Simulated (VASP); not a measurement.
# B16As15 (a cell with a defect) in VASP: a series of runs, part 2 of 2

VASP 6.6.1.

## 3. Single point, PBE

The input, INCAR:

```
SYSTEM = B16As15
PREC     = Accurate       ! precision mode
ENCUT    = 420            ! plane-wave cutoff, eV
EDIFF    = 1E-6           ! SCF threshold, eV
ISMEAR   = 0              ! smearing method
SIGMA    = 0.01           ! smearing width, eV
LREAL    = Auto         
LASPH    = .True.         ! aspherical terms in the spheres
NELM     = 120            ! most SCF steps
ALGO     = Normal         ! electronic algorithm
ISIF     = 2              ! what is computed and relaxed
LWAVE    = .False.        ! write WAVECAR
LCHARG   = .False.        ! write CHGCAR
GGA      = PE             ! functional
NBANDS   = 82             ! bands
NELECT   = 124.0        
GGA_COMPAT= .False.
```

The input, KPOINTS:

```
Automatic mesh
0
Gamma
  1 1 1
  0.25 0.25 0.25
```

The input, POSCAR:

```
B16As15
1.0
   -4.8093418000      4.8093418000     -4.8093418000
    4.8093418000      4.8093418000      4.8093418000
    4.8093418000     -4.8093418000     -4.8093418000
B As
16 15
Direct
   -0.0000456006     -0.0022624863      0.7504925942
    0.0032456187      0.2498444463      0.4999414129
   -0.0000053733      0.5005116596      0.2478290561
    0.0068279826      0.7661822149      0.0162511354
    0.2517280255      0.0015126218      0.5026805697
    0.2516890517      0.2525840770      0.2514592044
    0.2461126915      0.4986521091     -0.0000692801
    0.2461143975      0.7498698961      0.7486403335
    0.4946481840     -0.0044217641      0.2456240106
    0.4978066837      0.2493338670     -0.0033971195
    0.4903883240      0.5082188558      0.7582596221
    0.4977679478      0.7465265540      0.4994271993
    0.7489629344      0.0036162204     -0.0007568026
    0.7489153065      0.2336460507      0.7406398888
    0.7489280595      0.4905808773      0.4834881262
    0.7488755542      0.7492264322      0.2534927847
   -0.0010013390      0.0008317238      0.0014360541
   -0.0016990532      0.2477199656      0.7478117465
   -0.0016268607      0.4977540602      0.4978114610
   -0.0009815132      0.7514434123      0.2509180549
    0.2488875662     -0.0003488887      0.7496535928
    0.2603176561      0.2553648870      0.5053896359
    0.2488788127      0.4996128432      0.2496544217
    0.2374783426      0.7439589451     -0.0060184215
    0.4995345092     -0.0016581317      0.4984520616
    0.4994921547      0.2483981340      0.2484040749
    0.4987430669      0.5013044315      0.0007936815
    0.4988547971      0.7508361518      0.7514298377
    0.7488916613     -0.0004073334      0.2496086909
    0.7488992142      0.2552833246     -0.0063419576
    0.7488644454      0.7435994123      0.5052348851
```

Potentials or basis: VASP PAW PBE potentials, release 64 (B, As).

On the command line:

```sh
> cat potpaw_PBE.64/B/POTCAR potpaw_PBE.64/As/POTCAR > POTCAR
> mpirun -np 1 vasp_std > vasp.out
```

OUTCAR:

```text
SYSTEM = B16As15
   PREC = Accurate
   ENCUT = 420
   EDIFF = 1E-6
   ISMEAR = 0
   LREAL = Auto
   LASPH = .True.
   NELM = 120
   ISIF = 2
   GGA = PE
   NELECT = 124.0

 ion  position               nearest neighbor table
   1  1.000  0.998  0.750-  21 2.07  17 2.08  31 2.08  18 2.09
   2  0.003  0.250  0.500-  18 2.08  19 2.08  29 2.10  22 2.11
   3  1.000  0.501  0.248-  23 2.07  20 2.08  30 2.08  19 2.09
   4  0.007  0.766  0.016-  20 2.02  17 2.02  24 2.05
   5  0.252  0.002  0.503-  21 2.07  22 2.08  25 2.08  20 2.10
   6  0.252  0.253  0.251-  23 2.07  22 2.08  26 2.08  17 2.09
   7  0.246  0.499  1.000-  23 2.07  24 2.08  18 2.09  27 2.09
   8  0.246  0.750  0.749-  21 2.07  19 2.08  24 2.08  28 2.09
   9  0.495  0.996  0.246-  26 2.09  25 2.09  29 2.10  24 2.11
  10  0.498  0.249  0.997-  21 2.07  30 2.08  27 2.08  26 2.10
  11  0.490  0.508  0.758-  27 2.02  28 2.02  22 2.05
  12  0.498  0.747  0.499-  23 2.07  28 2.08  31 2.08  25 2.10
  13  0.749  0.004  0.999-  17 2.08  28 2.08  29 2.10  30 2.11
  14  0.749  0.234  0.741-  25 2.02  18 2.02  30 2.05
  15  0.749  0.491  0.483-  26 2.02  19 2.02  31 2.05
  16  0.749  0.749  0.253-  27 2.08  20 2.08  29 2.10  31 2.11
  17  0.999  0.001  0.001-   4 2.02   1 2.08  13 2.08   6 2.09
  18  0.998  0.248  0.748-  14 2.02   2 2.08   7 2.09   1 2.09
  19  0.998  0.498  0.498-  15 2.02   8 2.08   2 2.08   3 2.09
  20  0.999  0.751  0.251-   4 2.02   3 2.08  16 2.08   5 2.10
  21  0.249  1.000  0.750-  10 2.07   8 2.07   5 2.07   1 2.07
[... 8 lines left out ...]
  30  0.749  0.255  0.994-  14 2.05  10 2.08   3 2.08  13 2.11
  31  0.749  0.744  0.505-  15 2.05  12 2.08   1 2.08  16 2.11

  LATTYP: Found a body centered cubic cell.
 ALAT       =     9.6186836000

  Lattice vectors:

 A1 = (  -4.8093418000,   4.8093418000,  -4.8093418000)
 A2 = (   4.8093418000,   4.8093418000,   4.8093418000)
 A3 = (   4.8093418000,  -4.8093418000,  -4.8093418000)

Analysis of symmetry for initial positions (statically):
=====================================================================
 Subroutine PRICEL returns:
 Original cell was already a primitive cell.

 Routine SETGRP: Setting up the symmetry group for a
 body centered cubic supercell.

 Subroutine GETGRP returns: Found  1 space group operations
 (whereof  1 operations were pure point group operations)
 out of a pool of 48 trial point group operations.

The static configuration has the point symmetry C_1 .

Analysis of symmetry for dynamics (positions and initial velocities):
=====================================================================
 Subroutine PRICEL returns:
 Original cell was already a primitive cell.

 Routine SETGRP: Setting up the symmetry group for a
 body centered cubic supercell.

 Subroutine GETGRP returns: Found  1 space group operations
 (whereof  1 operations were pure point group operations)
 out of a pool of 48 trial point group operations.

The dynamic configuration has the point symmetry C_1 .

 Subroutine INISYM returns: Found  1 space group operations
 (whereof  1 operations are pure point group operations),
 and found     1 'primitive' translations

----------------------------------------------------------------------------------------

                                     Primitive cell

[... 93 lines left out ...]
     0.147027766  0.147027766  0.147027766

  Shift w.r.t. Gamma in fractional coordinates (k-lattice)
     0.250000000  0.250000000  0.250000000

 Subroutine IBZKPT returns following result:
 ===========================================

 Found      1 irreducible k-points:

 Following reciprocal coordinates:
            Coordinates               Weight
  0.250000  0.250000  0.250000      2.000000
   k-points           NKPTS =      1   k-points in BZ     NKDIM =      1   number of bands    NBANDS=     82
   number of dos      NEDOS =    301   number of ions     NIONS =     31
   total plane-waves  NPLWV = 175616
   dimension x,y,z NGX =    56 NGY =   56 NGZ =   56
   dimension x,y,z NGXF=   112 NGYF=  112 NGZF=  112
   ions per type =              16  15
   NGX,Y,Z   is equivalent  to a cutoff of  11.18, 11.18, 11.18 a.u.
   NGXF,Y,Z  is equivalent  to a cutoff of  22.35, 22.35, 22.35 a.u.
 SYSTEM =  B16As15
   PREC   = accura    normal or accurate (medium, high low for compatibility)
   ISTART =      0    job   : 0-new  1-cont  2-samecut
   ICHARG =      2    charge: 1-file 2-atom 10-const
   ISPIN  =      1    spin polarized calculation?
   LNONCOLLINEAR =      F non collinear calculations
   LSORBIT =      F    spin-orbit coupling
   LASPH  =      T    aspherical Exc in radial PAW
   ENCUT  =  420.0 eV  30.87 Ry    5.56 a.u.  13.92 13.92 13.92*2*pi/ulx,y,z
   NELM   =    120;   NELMIN=  2; NELMDL= -5     # of ELM steps
   EDIFF  = 0.1E-05   stopping-criterion for ELM
   LREAL  =      T    real-space projection
   EDIFFG = 0.1E-04   stopping-criterion for IOM
   NSW    =      0    number of steps for IOM
[... 5 lines left out ...]
   TEBEG  =    0.0;   TEEND  =   0.0 temperature during run
   PSTRESS=    0.0 pullay stress
   NELECT =     124.0000    total number of electrons
   NUPDOWN=      -1.0000    fix difference up-down
   EMIN   =  10.00;   EMAX   =-10.00  energy-range for DOS
   EFERMI =   0.00;   METHOD = LEGACY
   ISMEAR =     0;   SIGMA  =   0.01  broadening in eV -4-tet -1-fermi 0-gaus
   EFERMI_NEDOS =   21; number of points for ismear=-14 and -15
   IALGO  =     38    algorithm
   IMIX   =      4    mixing-type and parameters
     AMIX     =   0.40;   BMIX     =  1.00
     AMIX_MAG =   1.60;   BMIX_MAG =  1.00
  volume/ion in A,a.u.               =      14.35        96.86
  Fermi-wavevector in a.u.,A,eV,Ry     =   1.069325  2.020731 15.557665  1.143456
  Thomas-Fermi vector in A             =   2.205001
   LORBIT       =      0    0 simple, 1 ext, 2 COOP (PROOUT), +10 PAW based schemes
   GGA     = PE    functional components
   LHFCALC =     F    Hartree Fock is set to
   AEXX    =    0.0000 exact exchange contribution
   IVDW    =     0    specifies the selected vdW correction
   LEPSILON=     F    determine dielectric tensor
   LRPA    =     F    only Hartree local field effects (RPA)
 non-spin polarized calculation
 Gauss-broadening in eV      SIGMA  =   0.01
  energy-cutoff  :      420.00
  volume of cell :      444.96
 maximum number of plane-waves:      8676
 NGX is ok and might be reduce to    56
   NGX = 27   NGY = 27   NGZ = 27

 number of electron     123.9999999 magnetization

 Free energy of the ion-electron system (eV)
  ---------------------------------------------------
  ext. energy  EPLUGINS =         0.00000000
  ---------------------------------------------------
  free energy    TOTEN  =      -164.08269924 eV

  energy without entropy =     -164.08269924  energy(sigma->0) =     -164.08269924

 E-fermi :   6.6644     XC(G=0): -10.3154

 val. band max:        6.5808355232   @ k =   0.2500   0.2500   0.2500
 cond. band min:       6.7111886546   @ k =   0.2500   0.2500   0.2500
 fundamental gap:      0.1303531314
 Fermi energy:         6.6644252151

 k-point     1 :       0.2500    0.2500    0.2500
  band No.  band energies     occupation
      1      -8.8739      2.00000
      2      -8.8727      2.00000
      3      -8.8138      2.00000
      4      -8.4430      2.00000
      5      -6.7196      2.00000
      6      -6.7189      2.00000
[... 66 lines left out ...]
     73       8.0922      0.00000
     74       8.1392      0.00000
 [bands above 74 left out]

------------------------ aborting loop because EDIFF is reached ----------------------------------------

  FORCE on cell =-STRESS in cart. coord.  units (eV):
  Direction    XX          YY          ZZ          XY          YZ          ZX
  --------------------------------------------------------------------------------------
  -------------------------------------------------------------------------------------
  Total       16.9995906      5.3075450      5.3051142     -0.0062187     -0.1092853     -0.0038389
  in kB       61.2113732     19.1111731     19.1024205     -0.0223920     -0.3935096     -0.0138230
  external PRESSURE =      33.1416556 kB  Pullay stress =       0.0000000 kB

 VOLUME and BASIS-vectors are now :
 -----------------------------------------------------------------------------
  energy-cutoff  :      420.00
  volume of cell :      444.96
      direct lattice vectors                 reciprocal lattice vectors
    -4.809341800  4.809341800 -4.809341800     0.000000000  0.103964330 -0.103964330
     4.809341800  4.809341800  4.809341800     0.103964330  0.103964330  0.000000000
     4.809341800 -4.809341800 -4.809341800     0.103964330  0.000000000 -0.103964330

 POSITION                                       TOTAL-FORCE (eV/Angst)
 -----------------------------------------------------------------------------------
      3.59871      5.99821     -3.62004        -0.003278      0.001352     -0.003389
      3.59037     -1.18719     -1.21841        -0.005170      0.000660      0.003168
     -1.21029      6.02455     -3.59408        -0.004395      0.000893     -0.001611
      3.73015      3.63951      3.57384        -0.027870      0.006871     -0.004108
      1.21419     -1.19964     -3.62093        -0.005407     -0.003434      0.001029
      1.21366      1.21587     -1.20505         0.001592     -0.002337      0.003399
[... 23 lines left out ...]
      2.40487      0.05062     -7.15281        -0.003788      0.009726     -0.002854
      2.40453      4.74792     -2.45517        -0.005046      0.002579     -0.007928
 -----------------------------------------------------------------------------------
    total drift:                                0.000452     -0.038785      0.034790

  FREE ENERGIE OF THE ION-ELECTRON SYSTEM (eV)
  ---------------------------------------------------
  free  energy   TOTEN  =      -164.0826992365 eV

  energy  without entropy=     -164.0826992365  energy(sigma->0) =     -164.08269924
```

It took 1.8 min on 1 thread of Intel Xeon 8481C, shared host; peak memory 0.39 GiB.

What came out:

- Free energy: -164.0827 eV
- Largest force: 0.035 eV/Å

Forces in eV/Å, atoms in the order of the input:
```
B   -0.003  0.001 -0.003
B   -0.005  0.001  0.003
B   -0.004  0.001 -0.002
B   -0.028  0.007 -0.004
B   -0.005 -0.003  0.001
B    0.002 -0.002  0.003
B   -0.004  0.006  0.002
B    0.002  0.001 -0.010
B   -0.001 -0.001  0.000
B    0.008 -0.003 -0.002
B   -0.032  0.010 -0.008
B    0.002  0.009  0.004
B    0.008 -0.004 -0.004
B    0.022 -0.010 -0.013
B    0.030  0.012  0.008
B    0.007 -0.001 -0.004
As   0.008 -0.001  0.013
As   0.003  0.014  0.005
As  -0.001 -0.006 -0.008
As   0.009 -0.014  0.000
As   0.002 -0.011  0.012
As  -0.003 -0.002  0.003
As   0.005 -0.014  0.007
As   0.004  0.001 -0.002
As  -0.011  0.003  0.015
As  -0.019 -0.011 -0.005
As   0.006 -0.001 -0.015
As   0.006  0.009  0.006
As   0.000 -0.005  0.009
As  -0.004  0.010 -0.003
As  -0.005  0.003 -0.008
```

Levels at points of the mesh, in eV from the Fermi level:
```tsv
k point	band 60	band 61	band 62	band 63	band 64	band 65
(0.25, 0.25, 0.25)	-2.40	-2.06	-0.08	0.05	0.05	1.04
```

Caveat: the k points lie up to 0.92 Å⁻¹ apart, too coarse for converged energies, forces and pressures; the cell carries a net charge on a neutralising background, which shifts energy and pressure; the cell is charged against a uniform background, so pressure and absolute levels hang on convention.
